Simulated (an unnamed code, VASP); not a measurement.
# Cross-check of P2Ru between VASP and the unnamed code

One calculation is typed for both programs; each brings its own data sets. How far apart do they land? The cell is taken from a series of runs on this material, whose earlier steps may have relaxed, scaled, displaced or heated it; both programs get it as it stands.

Program: the unnamed code. Level of theory: plane waves, with VASP 6.6.1 beside it; BLYP with D3(BJ). Results are calculated unless marked as measured.

**1. The starting structure**

It takes space group Pnnm (No. 58, orthorhombic). Conventional cell: a = 5.117 Å, b = 5.891 Å, c = 2.871 Å, α = 90.00°, β = 90.00°, γ = 90.00°. Nearest to P lie 1 P at 2.23 Å and 3 Ru at 2.35 to 2.37 Å. Ru has 6 P at 2.35 to 2.37 Å nearest. Farther neighbours are not listed.

Coordinates:

```xyz
6
Lattice="5.1169 0.0000 0.0000 0.0000 5.8915 0.0000 0.0000 0.0000 2.8709" Properties=species:S:1:pos:R:3 pbc="T T T"
P     0.8274    2.1958    0.0000
P     4.2895    3.6957    0.0000
P     3.3859    0.7500    1.4354
P     1.7310    5.1415    1.4354
Ru    0.0000    5.8915    0.0000
Ru    2.5585    2.9457    1.4354
```

**2. VASP: relaxation of cell and atoms, BLYP with D3(BJ)**

The relaxed volume is the usual yardstick between codes: in a stiff, nearly cubic crystal its relative difference is about their pressure difference at one cell divided by the bulk modulus.

Lines of VASP's logs that name or quote its potential files are left out.

Contents of INCAR:

```
SYSTEM = P2Ru
PREC = Accurate
ENCUT = 500
EDIFF = 1E-07
NELM = 120
ISMEAR = 0
SIGMA = 0.02
LREAL = .FALSE.
ALGO = Normal
GGA = B5
ALDAX = 1
AGGAX = 1
AGGAC = 1
ALDAC = 0
IVDW = 12
VDW_S6 = 1
VDW_S8 = 2.6996
VDW_A1 = 0.4298
VDW_A2 = 4.2359
NBANDS = 30
LASPH = .TRUE.
LORBIT = 11
LWAVE = .FALSE.
LCHARG = .FALSE.
ISIF = 3
IBRION = 2
NSW = 80
EDIFFG = -0.005
GGA_COMPAT = .FALSE.
NELMIN = 4
EFERMI = MIDGAP
KPAR = 2
```

Contents of POSCAR:

```
P2Ru
1.0
    5.1169000000      0.0000000000      0.0000000000
    0.0000000000      5.8915000000      0.0000000000
    0.0000000000      0.0000000000      2.8709000000
P Ru
4 2
Direct
    0.1617000528      0.3726999915      0.0000000000
    0.8382999472      0.6273000085      0.0000000000
    0.6617000528      0.1273000085      0.5000000000
    0.3382999472      0.8726999915      0.5000000000
    0.0000000000      1.0000000000      0.0000000000
    0.5000000000      0.5000000000      0.5000000000
```

Contents of KPOINTS:

```
Automatic mesh
0
Gamma
6 6 10
0 0 0
```

Potentials, in the order of the species: P and Ru_pv (PBE family, release 64).

Run with:

```bash
> mpirun -np 2 vasp_std
```

Numbers of over 12 decimals in the logs are rounded to 6 here.

The log of the run:

```text
[banner, memory and clock lines left out]
running    2 mpi-ranks, on    1 nodes
 distrk:  each k-point on    1 cores,    2 groups
 distr:  one band on    1 cores,    1 groups

 POSCAR found type information on POSCAR P Ru
 POSCAR found :  2 types and       6 ions
|                                                                             |
|               ----> ADVICE to this user running VASP <----                  |
|                                                                             |
|     You enforced a specific xc type in the INCAR file but a different       |
|     [... a line on the potential file left out ...]
|     I HOPE YOU KNOW WHAT YOU ARE DOING!                                     |
|                                                                             |

 LDA part: xc-table for (Slater(with rela. corr.)+VWN5), standard interpolation
 POSCAR, INCAR and KPOINTS ok, starting setup
 FFT: planning ... GRIDC
 FFT: planning ... GRID_SOFT
 FFT: planning ... GRID
 WAVECAR not read
 entering main loop
       N       E                     dE             d eps       ncg     rms          rms(c)
DAV:   1     0.388392604663E+03    0.38839E+03   -0.25411E+04  6360   0.150E+03
DAV:   2    -0.171491581751E+02   -0.40554E+03   -0.38972E+03  6310   0.393E+02
DAV:   3    -0.382267665196E+02   -0.21078E+02   -0.20390E+02  7424   0.790E+01
DAV:   4    -0.386490781861E+02   -0.42231E+00   -0.42113E+00  6746   0.111E+01
DAV:   5    -0.386607355569E+02   -0.11657E-01   -0.11653E-01  7198   0.181E+00    0.236E+01
DAV:   6    -0.379134540011E+02    0.74728E+00   -0.11231E+01  6812   0.254E+01    0.699E+00
DAV:   7    -0.374081844474E+02    0.50527E+00   -0.40118E+00  6606   0.164E+01    0.750E+00
DAV:   8    -0.373086100158E+02    0.99574E-01   -0.39548E-01  6544   0.506E+00    0.111E+00
DAV:   9    -0.373064071977E+02    0.22028E-02   -0.53460E-02  7176   0.148E+00    0.370E-01
DAV:  10    -0.373065353877E+02   -0.12819E-03   -0.51661E-03  6704   0.509E-01    0.120E-01
DAV:  11    -0.373065964061E+02   -0.61018E-04   -0.39193E-04  6692   0.141E-01    0.536E-02
DAV:  12    -0.373065985354E+02   -0.21293E-05   -0.87292E-05  6772   0.727E-02    0.242E-02
DAV:  13    -0.373065955575E+02    0.29779E-05   -0.17933E-05  6638   0.341E-02    0.478E-03
DAV:  14    -0.373065955663E+02   -0.87894E-08   -0.13115E-06  7248   0.588E-03    0.183E-03
DAV:  15    -0.373065955237E+02    0.42603E-07   -0.58418E-08  3810   0.129E-03
   1 F= -.44283417E+02 E0= -.44283417E+02  d E =-.442834E+02
[...]
2 F= -.44285728E+02 E0= -.44285728E+02  d E =-.231039E-02
[...]
3 F= -.44291121E+02 E0= -.44291121E+02  d E =-.770380E-02
[...]
4 F= -.44292386E+02 E0= -.44292386E+02  d E =-.126494E-02
[...]
5 F= -.44292644E+02 E0= -.44292644E+02  d E =-.152270E-02
[...]
6 F= -.44292676E+02 E0= -.44292676E+02  d E =-.318836E-04
[...]
7 F= -.44292689E+02 E0= -.44292689E+02  d E =-.455091E-04
 curvature:  -0.28 expect dE=-0.252E-05 dE for cont linesearch -0.311E-08
 trial: gam= 0.06114 g(F)=  0.521E-05 g(S)=  0.364E-05 ort =-0.138E-05 (trialstep = 0.794E+00)
 search vector abs. value=  0.934E-05
 bond charge predicted
       N       E                     dE             d eps       ncg     rms          rms(c)
DAV:   1    -0.373755509967E+02   -0.12146E-03   -0.27775E-04  5802   0.989E-02    0.131E-02
DAV:   2    -0.373755479824E+02    0.30143E-05   -0.12787E-05  6776   0.218E-02    0.678E-03
DAV:   3    -0.373755468824E+02    0.11000E-05   -0.27108E-06  6690   0.993E-03    0.228E-03
DAV:   4    -0.373755468582E+02    0.24240E-07   -0.32958E-07  5662   0.316E-03
   8 F= -.44292694E+02 E0= -.44292694E+02  d E =-.442475E-05
 trial-energy change:   -0.000004  1 .order   -0.000004   -0.000007   -0.000001
 step:   0.9983(harm=  0.9983)  dis= 0.00029  next Energy=   -44.292694 (dE=-0.438E-05)
 reached required accuracy - stopping structural energy minimisation
```

From OUTCAR (step 2):

```text
ion  position               nearest neighbor table
   1  0.162  0.373  0.000-   2 2.23   5 2.35   6 2.37   6 2.37
   2  0.838  0.627  0.000-   1 2.23   5 2.35   6 2.37   6 2.37
   3  0.662  0.127  0.500-   4 2.23   6 2.35   5 2.37   5 2.37
   4  0.338  0.873  0.500-   3 2.23   6 2.35   5 2.37   5 2.37
   5  0.000  0.000  0.000-   1 2.35   2 2.35   3 2.37   4 2.37   3 2.37   4 2.37
   6  0.500  0.500  0.500-   3 2.35   4 2.35   1 2.37   2 2.37   1 2.37   2 2.37

  LATTYP: Found a simple orthorhombic cell.
 ALAT       =     2.8709000000
 B/A-ratio  =     1.7823330663
 C/A-ratio  =     2.0521439270

 Subroutine GETGRP returns: Found  8 space group operations
 (whereof  4 operations were pure point group operations)

The static configuration has the point symmetry C_2h.
 The point group associated with its full space group is D_2h.

 Found     96 irreducible k-points:

   k-points           NKPTS =     96   k-points in BZ     NKDIM =     96   number of bands    NBANDS=     30

   dimension x,y,z NGX =    40 NGY =   48 NGZ =   24
   dimension x,y,z NGXF=    80 NGYF=   96 NGZF=   48

   ENCUT  =  500.0 eV  36.75 Ry    6.06 a.u.   9.33 10.74  5.23*2*pi/ulx,y,z

   NELECT =      48.0000    total number of electrons

 k-points in reciprocal lattice and weights: Automatic mesh
   0.00000000  0.00000000  0.00000000       0.003
   0.16666667  0.00000000  0.00000000       0.006
   0.33333333  0.00000000  0.00000000       0.006
   0.50000000  0.00000000  0.00000000       0.003
   0.00000000  0.16666667  0.00000000       0.006
   0.16666667  0.16666667  0.00000000       0.011
   0.33333333  0.16666667  0.00000000       0.011
   0.50000000  0.16666667  0.00000000       0.006
   0.00000000  0.33333333  0.00000000       0.006
[...]
0.33333333  0.50000000  0.50000000       0.006
   0.50000000  0.50000000  0.50000000       0.003

 Edisp (eV)   -6.91726

 average (electrostatic) potential at core
       1 -78.8815       2 -78.8815       3 -78.8815       4 -78.8815       5 -69.5491
       6 -69.5491

 E-fermi :  10.2223

 k-point     1 :       0.0000    0.0000    0.0000
  band No.  band energies     occupation
    ...
     20       7.9290      2.00000
     21       8.8182      2.00000
     22       9.1766      2.00000
     23       9.3886      2.00000
     24       9.6481      2.00000
     25      11.3489      0.00000
     26      12.8044      0.00000
     27      13.4502      0.00000
     28      14.0227      0.00000
     29      14.7881      0.00000
    ...

 k-point     2 :       0.1667    0.0000    0.0000
  band No.  band energies     occupation
    ...
     20       7.9489      2.00000
     21       8.9246      2.00000
     22       9.1619      2.00000
     23       9.3463      2.00000
     24       9.6081      2.00000
     25      11.6974      0.00000
     26      13.0631      0.00000
     27      13.2611      0.00000
     28      14.2470      0.00000
     29      14.5732      0.00000
    ...

 k-point     3 :       0.3333    0.0000    0.0000
  band No.  band energies     occupation
    ...
     20       8.4417      2.00000
     21       8.9876      2.00000
     22       9.1488      2.00000
     23       9.3290      2.00000
     24       9.5092      2.00000
     25      12.5612      0.00000
     26      13.2692      0.00000
     27      13.7331      0.00000
     28      14.3693      0.00000
     29      14.6693      0.00000
    ...

 Edisp (eV)   -6.91715

  Total       0.00997    -0.00015     0.00789     0.00000     0.00000     0.00000
  in kB       0.18299    -0.00267     0.14480     0.00000     0.00000     0.00000
  external pressure =        0.11 kB  Pullay stress =        0.00 kB

  energy-cutoff  :      500.00
  volume of cell :       87.31
      direct lattice vectors                 reciprocal lattice vectors
     5.111301770  0.000000000  0.000000000     0.195644876  0.000000000  0.000000000
    -0.000000000  5.897175190  0.000000000    -0.000000000  0.169572714  0.000000000
     0.000000000  0.000000000  2.896512775     0.000000000  0.000000000  0.345242738

 POSITION                                       TOTAL-FORCE (eV/Angst)
 -----------------------------------------------------------------------------------
      0.82362      2.20433      0.00000         0.000783     -0.000007     -0.000000
      4.28768      3.69284      0.00000        -0.000783      0.000007      0.000000
      3.37927      0.74426      1.44826         0.000783      0.000007      0.000000
      1.73203      5.15292      1.44826        -0.000783     -0.000007      0.000000
      5.11130      5.89718      0.00000         0.000000      0.000000      0.000000
      2.55565      2.94859      1.44826        -0.000000      0.000000      0.000000
 -----------------------------------------------------------------------------------
    total drift:                               -0.000000      0.000000     -0.000000

  FREE ENERGIE OF THE ION-ELECTRON SYSTEM (eV)
  ---------------------------------------------------
  free  energy   TOTEN  =       -44.2926936346 eV

  energy  without entropy=      -44.2926936346  energy(sigma->0) =      -44.29269363

 reached required accuracy - stopping structural energy minimisation

 total charge
# of ion       s       p       d       tot
------------------------------------------
    1        1.057   1.425   0.000   2.482
    2        1.057   1.425   0.000   2.482
    3        1.057   1.425   0.000   2.482
    4        1.057   1.425   0.000   2.482
    5        0.358   6.362   6.167  12.887
    6        0.358   6.362   6.167  12.887
--------------------------------------------------
tot          4.945  18.424  12.333  35.703

[... 3 further parts left out ...]
```

CONTCAR:

```
P2Ru
   1.00000000000000
     5.1113017698020302    0.0000000000000000    0.0000000000000000
    -0.0000000000000000    5.8971751897327636    0.0000000000000000
     0.0000000000000000    0.0000000000000000    2.8965127754853541
  P               Ru
     4     2
Direct
     0.1611369638437203    0.3737945871052778    0.0000000000000000
     0.8388630361562798    0.6262054128947222    0.0000000000000000
     0.6611369638437202    0.1262054128947222    0.5000000000000000
     0.3388630361562796    0.8737945871052778    0.5000000000000000
     1.0000000000000000    1.0000000000000000    0.0000000000000000
     0.5000000000000000    0.5000000000000000    0.5000000000000000
```

The run keeps the 8 symmetry operations of its start, so it cannot find a distortion of lower symmetry.

[end of part 1 of 2]

[Lines on the potential files, build, host, timing and source positions are cut from VASP's logs without a mark.]

[Logs are printed without paths, hosts, clocks, repeated set-up lines and the standing remarks that a program may print on its own settings, such as how far it seeks lower states.]

[Hosts, paths, dates, database ids (printed as entryN), source tags and the programs' standing remarks are cut or masked in the printed files.]

[VASP runs that did not converge can be left out without a line of their own.]
